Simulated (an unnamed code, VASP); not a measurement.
# Cross-check of SnS between VASP and the unnamed code

Wanted: the spread between two codes on one cell, functional and k mesh.

Calculated with the unnamed code; plane waves, with VASP 6.6.1 beside it; band structure at HSE06, spin-orbit coupling.

**1. The starting structure**

It takes space group Fm-3m (No. 225, cubic). Conventional cell: a = 5.800 Å, b = 5.800 Å, c = 5.800 Å, α = 90.00°, β = 90.00°, γ = 90.00°. Sn has 6 S at 2.90 Å nearest. S has 6 Sn at 2.90 Å nearest. Farther neighbours and most contacts between anions are not listed.

As a file:

```cif
data_structure
_symmetry_space_group_name_H-M 'P 1'
_symmetry_Int_Tables_number 1
_cell_length_a 4.1012
_cell_length_b 4.1012
_cell_length_c 4.1012
_cell_angle_alpha 60.000
_cell_angle_beta 60.000
_cell_angle_gamma 60.000
_cell_volume 48.78
loop_
_atom_site_label
_atom_site_type_symbol
_atom_site_fract_x
_atom_site_fract_y
_atom_site_fract_z
_atom_site_occupancy
Sn1 Sn 0.50000 0.50000 0.50000 1
S2 S 0.00000 0.00000 0.00000 1
```

**2. The unnamed code: band structure, HSE06, spin-orbit coupling**

The unnamed code runs on its fully relativistic PAW (standard-fr) files.

The same path points are solved in both programs, so levels can be compared one by one.

Contents of input.yaml:

```yaml
crystal:
  lattice:
    - [0.0, 2.9, 2.9]
    - [2.9, 0.0, 2.9]
    - [2.9, 2.9, 0.0]
  atoms:
    - { symbol: Sn, position: [0.5, 0.5, 0.5] }
    - { symbol: S, position: [0.0, 0.0, 0.0] }
hamiltonian:
  xc: { exchange: pbe, correlation: pbe, exx: { coeff: 0.25, omega: 0.2 } }
  pseudopotentials: { kind: paw_fr }
magnetization:
  noncollinear: true
  spin_orbit: true
kpoints:
  mp_grid: { grid: [4, 4, 4] }
  band_path:
    path:
      - [0.0, 0.0, 0.0]
      - [0.5, 0.0, 0.5]
      - [0.5, 0.22222, 0.72222]
      - [0.40278, 0.34722, 0.75]
      - [0.125, 0.125, 0.25]
      - [0.27778, 0.27778, 0.27778]
      - [0.55556, 0.38889, 0.55556]
      - [0.58333, 0.25, 0.66667]
      - [0.5, 0.30556, 0.69444]
      - [0.5, 0.47222, 0.52778]
      - [0.48611, 0.48611, 0.52778]
      - [0.625, 0.25, 0.625]
      - [0.5, 0.0, 0.5]
    npoints: 1
scf:
  occupations: { method: gaussian, width: 0.03 }
  n_extra_bands: 14
output:
  forces: true
  stress: true
  eigenvalues: true
```

Launch:

```
$ dft run input.yaml --threads 4 --pin off --max-ram 9216MiB --backend cpu --events-out ev --progress --plain --runs-dir out
```

Numbers of over 12 decimals in the logs are rounded to 6 here.

The log of the run:

```text
Warning: output.stress: scf.convergence.dr2_threshold = 1e-7 eV (the SCF's general default) is looser than the 2e-10 eV advised for a printed stress (1e-10 eV for each atom of the cell: 2). What an SCF threshold leaves in a stress goes as its square root, and in the free energy as the threshold itself, and one threshold admits the most on a small cell: [figures from the program's tests cut] Set scf.convergence.dr2_threshold to 2e-10 eV or tighter. The threshold is an SCF's pass mark: one that does not reach it within its budget of iterations ends unconverged, or closes short of it on a stop that the run arms, and scf.convergence.dr2_threshold's page says what that costs each kind of run
Warning: output.stress: scf.exx.energy_threshold = 1e-6 eV is looser than the 2e-8 eV advised for a stress under a hybrid functional (1e-8 eV for each atom of the cell: 2). Every SCF of the exchange loop can meet its threshold on dr2 while the loop round them stops early: no threshold on dr2 bounds what that leaves in the stress. Set scf.exx.energy_threshold to 2e-8 eV or tighter. The threshold is the loop's pass mark: a loop that does not reach it within its budget of cycles ends unconverged, and scf.exx.energy_threshold's page has the law
scf.n_extra_bands = 14 over 20 filled bands (N_el = 20.0): the run solves 34 bands
Engine: dft, aarch64-unknown-linux-gnu
Pseudopotentials: kind: paw_fr
Pseudopotential: Sn, paw_fr, valence charge 14, recommended cutoff 420 eV (normal), Sn.paw#standard-fr
Pseudopotential: S, paw_fr, valence charge 6, recommended cutoff 420 eV (normal), S.paw#standard-fr
Functional definition: unnamed
  parameter a_1 = 0.25
  parameter omega_1 = 0.2/angstrom
  exchange = pbe_x + (-a_1)*pbe_x_sr(omega_1) + a_1*exact_x_sr(omega_1)
  correlation = pbe_c
non-collinear run that drives no moment, with spin-orbit: no starting moment large enough to seed its density (crystal.atoms[].spin), no starting occupations that ask for one, no magnetisation constraint and no magnetic field, so the semilocal B_xc is pinned to zero
Crystal: 2 atoms, lattice volume = 48.778 Å³
Basis set: ecut = 420 eV, 941 PW (Γ), exchange–correlation on 60×60×60 points (8 copies of the dense FFT grid, shifted against one another)
Bands: 34, of which v1, the nominal top of the filled ones, is band 20 counted from 1 (19 counted from 0)
Symmetry: 48 space group operations + 48 with time reversal
Magnetic group: BNS 225.117 (UNI 1619), of the structure as read, at distance tolerance 3.7e-5 Å
k-points: 8 of 64
Projection manifold: j_resolved (fully-relativistic pseudo-atomic orbitals)
Non-local potential: Sn, projectors of the file, l = 0: 2, l = 1: 4, l = 2: 4, l = 3: 4
Non-local potential: S, projectors of the file, l = 0: 2, l = 1: 4, l = 2: 4
PAW form: soft (Blöchl's): semilocal exchange-correlation on the pseudo side does not see the compensation charge
PAW frozen core: Sn, regenerated for the run's functional, and the local potential with it (the file was generated under x = pbe(κ = 0.804, μ = 0.219515), c = pbe(β = 0.066725))
PAW frozen core: S, regenerated for the run's functional, and the local potential with it (the file was generated under x = pbe(κ = 0.804, μ = 0.219515), c = pbe(β = 0.066725))
PAW one-centre angular grid: Sn, 590 points (default); XC on 96 Gauss nodes
PAW one-centre angular grid: S, 110 points (default); XC on 64 Gauss nodes
Initial density: superposition of atomic densities (chi_scale 0.1, normalization cell, long waves kept (reshape's long-wave potential 0.00 eV rms))
Initial wavefunctions: pseudopotential atomic-orbital guess
Functional: x = pbe(κ = 0.804, μ = 0.219515), c = pbe(β = 0.066725), warm-up for x = pbe(κ = 0.804, μ = 0.219515) + 0.25 (exact − pbe) at short range (hse, ω = 0.2 Å⁻¹), c = pbe(β = 0.066725)
iter 1 solved again at ethr=9.10e-4 eV; its pass at ethr=1.00e-1 eV (dr2=1.82e-1 eV) is discarded
SCF iter   1: F=—  HF=-6929.302423 eV  |F-HF|=—  |Δ(HF+E_count)|=         —  Δρ=1.68e-2  dr2=1.79e-1  dr2_m=0.00e0 (ungated)  ethr=9.10e-4  |M|=0.00e0 ∫|m|=0.00e0 μB  |m|>n=0.0e0 m-floor=0.0e0 τ_xc=0.0e0  β_m=0.30  ⟨swp⟩=6.2  Hψ=1726  notcnv=0
preconditioner: auto → none  [insulator: Δε(μ)=0.569 eV  Ē_g=20.362 eV  σ=0.030 eV  W_gap=1.00  n_scr=14 (ndim 8)  ℏωp=23.8 eV  f_vac=0.000  D(μ)=0.00/eV (n_scr^D=0)]
SCF iter   2: F=—  HF=-6929.273869 eV  |F-HF|=—  |Δ(HF+E_count)|=   2.86e-2  Δρ=1.02e-2  dr2=4.27e-2  dr2_m=0.00e0 (ungated)  ethr=8.96e-4  |M|=0.00e0 ∫|m|=0.00e0 μB  |m|>n=0.0e0 m-floor=0.0e0 τ_xc=0.0e0  β_m=0.41  ⟨swp⟩=2.8  Hψ=566  notcnv=0  defer=2
SCF iter   3: F=—  HF=-6929.274489 eV  |F-HF|=—  |Δ(HF+E_count)|=   6.20e-4  Δρ=4.18e-3  dr2=6.75e-3  dr2_m=0.00e0 (ungated)  ethr=2.13e-4  |M|=0.00e0 ∫|m|=0.00e0 μB  |m|>n=0.0e0 m-floor=0.0e0 τ_xc=0.0e0  β_m=0.51  ⟨swp⟩=2.4  Hψ=552  notcnv=0  defer=4
iter 4 solved again at ethr=7.86e-7 eV; its pass at ethr=3.38e-5 eV (dr2=1.57e-4 eV) is discarded
SCF iter   4: F=—  HF=-6929.276151 eV  |F-HF|=—  |Δ(HF+E_count)|=   1.66e-3  Δρ=7.04e-4  dr2=1.63e-4  dr2_m=0.00e0 (ungated)  ethr=7.86e-7  |M|=0.00e0 ∫|m|=0.00e0 μB  |m|>n=0.0e0 m-floor=0.0e0 τ_xc=0.0e0  β_m=0.57  ⟨swp⟩=3.5  Hψ=1154  notcnv=0  defer=2
[...]
Exchange kernel: α = 0.2500, screened, ω = 0.2000 Å⁻¹, Wigner–Seitz truncation, v(0) = 1107.1454 eV·Å³, q-mesh 4×4×4, nearest image of the exchange supercell L = 16.40 Å, pair-density grid 15×15×15, without the augmentation charges, whose exchange is taken in its separable form by FFT convolution over the k-point mesh (sized by the pseudopotential files, 24×24×24 at the most), smooth part of the exact exchange by density-matrix convolution
Frozen-core exchange: fock
SCF iter   1: F=—  HF=-6929.528272 eV  |F-HF|=—  |Δ(HF+E_count)|=         —  Δρ=4.69e-3  dr2=8.88e-3  dr2_m=0.00e0 (ungated)  ethr=1.18e-7  |M|=0.00e0 ∫|m|=0.00e0 μB  |m|>n=0.0e0 m-floor=0.0e0 τ_xc=0.0e0  β_m=0.30  ⟨swp⟩=10.0  Hψ=1598  notcnv=0
preconditioner: auto → none  [insulator: Δε(μ)=0.598 eV  Ē_g=13.799 eV  σ=0.030 eV  W_gap=1.00  n_scr=14 (ndim 8)  ℏωp=16.8 eV  f_vac=0.000  D(μ)=0.00/eV (n_scr^D=0)]
SCF iter   2: F=—  HF=-6929.525216 eV  |F-HF|=—  |Δ(HF+E_count)|=   3.06e-3  Δρ=2.14e-3  dr2=2.08e-3  dr2_m=0.00e0 (ungated)  ethr=1.18e-7  |M|=0.00e0 ∫|m|=0.00e0 μB  |m|>n=0.0e0 m-floor=0.0e0 τ_xc=0.0e0  β_m=0.58  ⟨swp⟩=4.6  Hψ=840  notcnv=0
SCF iter   3: F=—  HF=-6929.528615 eV  |F-HF|=—  |Δ(HF+E_count)|=   3.40e-3  Δρ=6.94e-4  dr2=2.23e-4  dr2_m=0.00e0 (ungated)  ethr=1.18e-7  |M|=0.00e0 ∫|m|=0.00e0 μB  |m|>n=0.0e0 m-floor=0.0e0 τ_xc=0.0e0  β_m=0.58  ⟨swp⟩=4.0  Hψ=864  notcnv=0
SCF iter   4: F=—  HF=-6929.528551 eV  |F-HF|=—  |Δ(HF+E_count)|=   6.44e-5  Δρ=6.35e-5  dr2=4.94e-6  dr2_m=0.00e0 (ungated)  ethr=1.18e-7  |M|=0.00e0 ∫|m|=0.00e0 μB  |m|>n=0.0e0 m-floor=0.0e0 τ_xc=0.0e0  β_m=0.58  ⟨swp⟩=4.0  Hψ=614  notcnv=0
SCF iter   5: F=-6929.528574 eV  HF=-6929.528575 eV  |F-HF|=7.47e-7  |Δ(HF+E_count)|=   2.41e-5  Δρ=3.91e-5  dr2=1.19e-6  dr2_m=0.00e0 (ungated)  ethr=8.39e-9  |M|=0.00e0 ∫|m|=0.00e0 μB  |m|>n=0.0e0 m-floor=0.0e0 τ_xc=0.0e0  ⟨swp⟩=4.0  Hψ=726  notcnv=0
SCF 2 stopped early in 5 iterations: F = -6929.528574 eV  dr2 = 1.19e-6
hybrid outer 1: dexx = +4.291e-3 eV, tail = 3.74e-5 eV
Projection manifold: j_resolved (fully-relativistic pseudo-atomic orbitals)
Exchange kernel: α = 0.2500, screened, ω = 0.2000 Å⁻¹, Wigner–Seitz truncation, v(0) = 1107.1454 eV·Å³, q-mesh 4×4×4, nearest image of the exchange supercell L = 16.40 Å, pair-density grid 15×15×15, without the augmentation charges, whose exchange is taken in its separable form by FFT convolution over the k-point mesh (sized by the pseudopotential files, 24×24×24 at the most), smooth part of the exact exchange by density-matrix convolution
Frozen-core exchange: fock
SCF iter   1: F=—  HF=-6929.528382 eV  |F-HF|=—  |Δ(HF+E_count)|=         —  Δρ=2.70e-5  dr2=2.93e-7  dr2_m=0.00e0 (ungated)  ethr=9.34e-7  |M|=0.00e0 ∫|m|=0.00e0 μB  |m|>n=0.0e0 m-floor=0.0e0 τ_xc=0.0e0  β_m=0.30  ⟨swp⟩=4.2  Hψ=636  notcnv=0
preconditioner: auto → none  [insulator: Δε(μ)=0.584 eV  Ē_g=13.790 eV  σ=0.030 eV  W_gap=1.00  n_scr=14 (ndim 8)  ℏωp=16.8 eV  f_vac=0.000  D(μ)=0.00/eV (n_scr^D=0)]
SCF iter   2: F=—  HF=-6929.528383 eV  |F-HF|=—  |Δ(HF+E_count)|=   5.45e-7  Δρ=1.28e-5  dr2=4.45e-8  dr2_m=0.00e0 (ungated)  ethr=1.01e-9  |M|=0.00e0 ∫|m|=0.00e0 μB  |m|>n=0.0e0 m-floor=0.0e0 τ_xc=0.0e0  β_m=0.30  ⟨swp⟩=4.2  Hψ=772  notcnv=0
SCF iter   3: F=—  HF=-6929.528383 eV  |F-HF|=—  |Δ(HF+E_count)|=   3.75e-9  Δρ=7.10e-6  dr2=1.05e-8  dr2_m=0.00e0 (ungated)  ethr=2.13e-10  |M|=0.00e0 ∫|m|=0.00e0 μB  |m|>n=0.0e0 m-floor=0.0e0 τ_xc=0.0e0  β_m=0.64  ⟨swp⟩=2.1  Hψ=456  notcnv=0
SCF iter   4: F=-6929.528383 eV  HF=-6929.528383 eV  |F-HF|=1.99e-10  |Δ(HF+E_count)|=   1.95e-9  Δρ=5.38e-7  dr2=1.24e-9  dr2_m=0.00e0 (ungated)  ethr=4.69e-11  |M|=0.00e0 ∫|m|=0.00e0 μB  |m|>n=0.0e0 m-floor=0.0e0 τ_xc=0.0e0  ⟨swp⟩=2.5  Hψ=532  notcnv=0  defer=2
SCF 3 converged in 4 iterations: F = -6929.528383 eV  dr2 = 1.24e-9
  Residual-converged pass: ⟨swp⟩=3.0  Hψ=488  notcnv=0  max |occ|·‖R‖ = 2.4e-6 eV (tolerance 2.4e-6 eV)  dr2=1.33e-9  dr2_m=0.00e0 (ungated)  dr2_onsite=8.08e-12  max |Δocc| = 7.5e-50
hybrid outer 2: dexx = +3.131e-7 eV, tail = 5.90e-9 eV, Δε = 4.36e-3 eV (about 1.04e-4 eV left of the loop's levels)
NSCF: frozen V_eff on 13 k-points
hybrid SCF converged: 2 outer / 9 inner (+5 warm-up), last move |dexx| = 3.13e-7 eV, tail = 5.90e-9 eV
Magnetization: |M| = 0.0000 μB,  M = (+0.0000, +0.0000, +0.0000) μB
Absolute magnetization: 0.0000 μB (∫|m|)
  site 0: m = (+0.0000, +0.0000, +0.0000) μB, |m| = 0.0000 μB  (R = 1.20 Å)
  site 1: m = (+0.0000, +0.0000, +0.0000) μB, |m| = 0.0000 μB  (R = 1.20 Å)
Free energy (F): -6929.528382 eV
Frozen-core exchange: fock
Harris-Foulkes:  -6929.528382 eV  (|F-HF|=1.99e-10)
Internal energy: -6929.528382 eV  (E = F + TS)
E sigma→0 (E₀):  -6929.528382 eV
Fermi energy:    8.958563 eV
--- Per-component energies (eV) ---
  E_band       = -135.556442
  E_kinetic    = 289.339794
  E_local      = -1052.941779  (includes V_loc(G=0)·N_el)
  E_nonlocal   = -5.057684
  E_hartree    = 602.782517
  E_xc         = -378.528742
  E_vxc        = -147.011639  (∫ρ·V_xc dr)
  E_exx        = -47.455282  (= α·E_x^exact, valence–valence)
  E_paw        = -4790.170647  (= ΣΔE_a)
  E_vpaw       = -330.539751  (= ΣTr[D̂ρ^β])
  E_aug_tail   = 0.000001  (compensation charges beyond the density's cutoff)
  E_ewald      = -1547.667846
  E_core_change = 0.171283  (= ΣΔE_core)
  E_smearing   = -0.000000  (= −TS)
  E_closure    = 0.000002  (closes the sum)
  Σ components = -6929.528382   (vs F -6929.528382, Δ=0.00e0)
--- Forces (eV/Å), atoms counted from 1 ---
  atom   1  Sn     0.00000000    -0.00000000    -0.00000000
  atom   2  S     -0.00000000     0.00000000    -0.00000000
  max |Σ_I F_I| component: 2.00e-29 eV/Å
--- Stress (GPa, compression-positive) ---
       -1.720719       0.000000       0.000000
        0.000000      -1.720719       0.000000
        0.000000       0.000000      -1.720719
  P = ⅓ Tr σ = -1.7207 GPa (-17.207 kbar)
--- Band table (eV; the first three rows and the last of 8) ---
  k-point 0: bands = [... 16 lower, 5.4096, 5.4096, 5.4096, 5.4096, 13.5022, 13.5022, 14.3274, 14.3274, ... 10 higher]
  k-point 1: bands = [... 16 lower, 5.4795, 5.4795, 7.2761, 7.2761, 11.0768, 11.0768, 11.5919, 11.5919, ... 10 higher]
  k-point 2: bands = [... 16 lower, 5.5962, 5.5962, 8.6665, 8.6665, 9.2506, 9.2506, 10.1458, 10.1458, ... 10 higher]
  k-point 7: bands = [... 16 lower, 2.6849, 2.6849, 7.1703, 7.1703, 10.6508, 10.6508, 13.4977, 13.4977, ... 10 higher]
```

Wall time 82 s (4 threads of Arm Neoverse V2, shared host); peak memory 0.94 GiB; 4.9 min of CPU time.

(Part 1 of 2 ends here.)

[Lines on the potential files, build, host, timing and source positions are cut from VASP's logs without a mark.]

[Logs are printed without paths, hosts, clocks, repeated set-up lines and the standing remarks that a program may print on its own settings, such as how far it seeks lower states.]

[Hosts, paths, dates, database ids (printed as entryN), source tags and the programs' standing remarks are cut or masked in the printed files.]
